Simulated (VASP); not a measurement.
Input of a VASP 6.6.1 run:

File INCAR:

```
  PREC = Accurate
  ENCUT = 550
  EDIFF = 1E-6
  ISMEAR = 0
  SIGMA = 0.02
  LREAL = F
  LASPH = T
  NELM = 100
  ALGO = Normal
  ISIF = 2
  LWAVE = F
  LCHARG = F
```

KPOINTS

```
Automatic mesh
0
Gamma
  8 8 8
```

The input POSCAR:

```
LaS
1.0
    0.0000000000      2.9270000000      2.9270000000
    2.9270000000      0.0000000000      2.9270000000
    2.9270000000      2.9270000000      0.0000000000
La S
1 1
Cartesian
    0.0000000000      0.0000000000      0.0000000000
    2.9270000000      2.9270000000      2.9270000000
```

Potentials or basis: VASP PAW LDA potentials, release 64 (La_GW, S_GW).

Command:

```bash
$ cat potpaw_LDA.64/La_GW/POTCAR potpaw_LDA.64/S_GW/POTCAR > POTCAR
$ mpirun -np 1 vasp_std > vasp.out
```

Problem. Predict the pressure.

Solution. -3.8 GPa.

Problem. Predict the band gap on the k mesh.

Solution. None (metal or under the smearing width).

Spin-orbit coupling is left out, which matters for the levels of La.

The LDA single point behind this (2 atoms in its input) took 13 s of wall time on one MPI rank of Intel Xeon Platinum 8559C (Emerald Rapids). The host was shared with other jobs.
